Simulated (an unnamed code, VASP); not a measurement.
# Ti (Titanium) in two plane-wave programs, part 2 of 2

One calculation is typed for both programs; each brings its own data sets. How far apart do they land? The cell is taken from a series of runs on this material, whose earlier steps may have relaxed, scaled, displaced or heated it; both programs get it as it stands.

VASP 6.6.1 and the unnamed code.

So far. Step 5 (VASP: single point, PBEsol, pair 2): The run ends at a pressure of 0.26 GPa, with forces up to 0.021 eV/Å. Step 6 (unnamed code: single point, PBEsol, pair 2): The run ends at a pressure of 0.55 GPa, with forces up to 0.022 eV/Å.

### 7. Differences

Both answers:

| quantity | unnamed code | VASP | difference |
| --- | --- | --- | --- |
| pressure (GPa) | 0.55 | 0.26 | +0.29 |

### 8. The unnamed code: single point, PBEsol, pair 3

With cell and atoms fixed, the geometry can't cause a difference; cores, projectors, grids and the points listed under the comparison can.

The cell is taken from a series of runs on this material, whose earlier steps may have relaxed, scaled, displaced or heated it; both programs get it as it stands.

Contents of input.yaml:

```yaml
crystal:
  lattice:
    - [0.0, 3.2088908062, 3.2088908062]
    - [3.2088908062, 0.0, 3.2088908062]
    - [3.2088908062, 3.2088908062, 0.0]
  atoms:
    - { symbol: Ti, position: [0.0, 0.0, 0.0] }
    - { symbol: Ti, position: [0.2842797579, 0.2157202421, 0.2157202421] }
    - { symbol: Ti, position: [0.5, 0.5, 0.5] }
    - { symbol: Ti, position: [0.7157202421, 0.7842797579, 0.7842797579] }
kpoints:
  mp_grid: { grid: [12, 12, 12] }
hamiltonian:
  xc: pbesol
scf:
  occupations: { method: methfessel_paxton, width: 0.2 }
output:
  forces: true
  stress: true
  eigenvalues: true
```

The run is started by

```sh
$ dft run input.yaml --threads 4 --pin off --max-ram 7168MiB --backend cpu --events-out ev --progress --plain --runs-dir out
```

Numbers of over 12 decimals in the logs are rounded to 6 here.

Log:

```text
[...]
Crystal: 4 atoms, lattice volume = 66.084 Å³
Basis set: ecut = 420 eV, 1291 PW (Γ), exchange–correlation on 64×64×64 points (8 copies of the dense FFT grid, shifted against one another)
Bands: 29, of which v1, the nominal top of the filled ones, is band 24 counted from 1 (23 counted from 0)
Symmetry: 16 space group operations
[...]
k-points: 163 of 1728
[...]
k-point 0: bands = [... 20 lower, 13.1006, 13.1529, 13.1529, 13.2032, 13.2857, 14.5701, 14.9430, 14.9430, ... 1 higher]
  k-point 1: bands = [... 20 lower, 13.0617, 13.1095, 13.2044, 13.2498, 13.2960, 14.5907, 14.9089, 14.9971, ... 1 higher]
  k-point 2: bands = [... 20 lower, 13.0355, 13.0360, 13.1342, 13.2637, 13.3392, 14.5689, 14.8031, 15.2068, ... 1 higher]
  k-point 162: bands = [... 20 lower, 13.1605, 13.1605, 13.6114, 13.7469, 13.8396, 14.2701, 14.4415, 14.4415, ... 1 higher]
[key lines of the parts left out:]
SCF converged after 7 iterations
Free energy (F): -9895.143001 eV
Fermi energy:    13.746169 eV
P = ⅓ Tr σ = 1.2265 GPa (12.265 kbar)
```

It took 4.6 s on 4 threads of Arm Neoverse V2, shared host; peak memory 0.52 GiB.

The run ends at a pressure of 1.23 GPa, with forces up to 0.62 eV/Å.

### 9. VASP: single point, PBEsol, pair 3

The same cell, functional, mesh and smearing now go to VASP, with its own data sets.

Contents of INCAR:

```
SYSTEM = Ti
PREC = Accurate
ENCUT = 500
EDIFF = 1E-06
NELM = 120
ISMEAR = 1
SIGMA = 0.2
LREAL = .FALSE.
ALGO = Normal
GGA = PS
NBANDS = 30
LASPH = .TRUE.
LORBIT = 11
LWAVE = .FALSE.
LCHARG = .FALSE.
ISIF = 2
GGA_COMPAT = .FALSE.
KPAR = 2
```

Contents of POSCAR:

```
Ti
1.0
    0.0000000000      3.2088908062      3.2088908062
    3.2088908062      0.0000000000      3.2088908062
    3.2088908062      3.2088908062      0.0000000000
Ti
4
Direct
    0.0000000000      1.0000000000      0.0000000000
    0.2842797579      0.2157202421      0.2157202421
    0.5000000000      0.5000000000      0.5000000000
    0.7157202421      0.7842797579      0.7842797579
```

Contents of KPOINTS:

```
Automatic mesh
0
Gamma
12 12 12
0 0 0
```

The projector-augmented-wave data sets are Ti_sv (PBE family, release 64).

The run is started by

```sh
$ mpirun -np 2 vasp_std
```

Log:

```text
[... set-up lines as in an earlier step ...]
 entering main loop
       N       E                     dE             d eps       ncg     rms          rms(c)
DAV:   1     0.606756271024E+03    0.60676E+03   -0.24009E+04  9780   0.196E+03
DAV:   2     0.395911942598E+02   -0.56717E+03   -0.55599E+03  9828   0.579E+02
DAV:   3    -0.297538113990E+02   -0.69345E+02   -0.66190E+02 16724   0.173E+02
DAV:   4    -0.366915675457E+02   -0.69378E+01   -0.68296E+01 14598   0.504E+01
[...]
DAV:  13    -0.329150824657E+02    0.23383E-04   -0.17700E-04 13826   0.113E-01    0.139E-02
DAV:  14    -0.329150787705E+02    0.36952E-05   -0.18478E-05 13182   0.554E-02    0.397E-03
DAV:  15    -0.329150786682E+02    0.10228E-06   -0.11548E-06  7474   0.124E-02
   1 F= -.32915079E+02 E0= -.32918040E+02  d E =0.888474E-02
```

From OUTCAR (step 9):

```text
  Total        0.3816733      0.3790220      0.3790220     -0.0000000     -0.0000000      0.0000000
  in kB        9.2535335      9.1892525      9.1892525     -0.0000000     -0.0000000      0.0000000
  external PRESSURE =       9.2106795 kB  Pullay stress =       0.0000000 kB

 POSITION                                       TOTAL-FORCE (eV/Angst)
 -----------------------------------------------------------------------------------
      0.00000      0.00000      0.00000        -0.000000      0.000000      0.000000
      1.38445      1.60445      1.60445         0.614736      0.000000      0.000000
      3.20889      3.20889      3.20889        -0.000000     -0.000000     -0.000000
      5.03334      4.81334      4.81334        -0.614736      0.000000      0.000000
 -----------------------------------------------------------------------------------
    total drift:                                0.000000      0.000000      0.000000

  FREE ENERGIE OF THE ION-ELECTRON SYSTEM (eV)
  ---------------------------------------------------
  free  energy   TOTEN  =       -32.9150786682 eV

  energy  without entropy=      -32.9239634122  energy(sigma->0) =      -32.91804025

[... 2 parts as in an earlier step ...]

[... 1 further part left out ...]
[key lines of the parts left out:]
E-fermi :   8.4384
```

The run ends at a pressure of 0.92 GPa, with forces up to 0.61 eV/Å.

### 10. Differences

The two programs side by side:

| quantity | unnamed code | VASP | difference |
| --- | --- | --- | --- |
| pressure (GPa) | 1.23 | 0.92 | +0.31 |

Forces (eV/Å; atoms numbered as in POSCAR):

| atom | unnamed code x, y, z | VASP x, y, z |
| --- | --- | --- |
| Ti1 | 0.000, 0.000, 0.000 | 0.000, 0.000, 0.000 |
| Ti2 | 0.619, 0.000, 0.000 | 0.615, 0.000, 0.000 |
| Ti3 | 0.000, 0.000, 0.000 | 0.000, 0.000, 0.000 |
| Ti4 | -0.619, 0.000, 0.000 | -0.615, 0.000, 0.000 |

The forces differ by 1.6 meV/Å r.m.s., which is 0.6 % of the r.m.s. force of 0.251 eV/Å (both taken over all components).

### 11. What came out

```yaml
r_m_s_force_difference_single_point_pbesol_pair_1: 0.29 meV/Å
difference_in_pressure_single_point_pbesol_pair_2: 0.29 GPa
r_m_s_force_difference_single_point_pbesol_pair_3: 0.63 % of the r.m.s. force
```

In words: The difference in pressure is 0.29 GPa (single point, PBEsol, pair 2), within the 1 GPa picked in this series as the mark of a large difference. How closely two codes agree says nothing of how well the functional describes the real material.

[Lines on the potential files, build, host, timing and source positions are cut from VASP's logs without a mark.]

[Logs are printed without paths, hosts, clocks, repeated set-up lines and the standing remarks that a program may print on its own settings, such as how far it seeks lower states.]

[Hosts, paths, dates, database ids (printed as entryN), source tags and the programs' standing remarks are cut or masked in the printed files.]

[VASP runs that did not converge can be left out without a line of their own.]
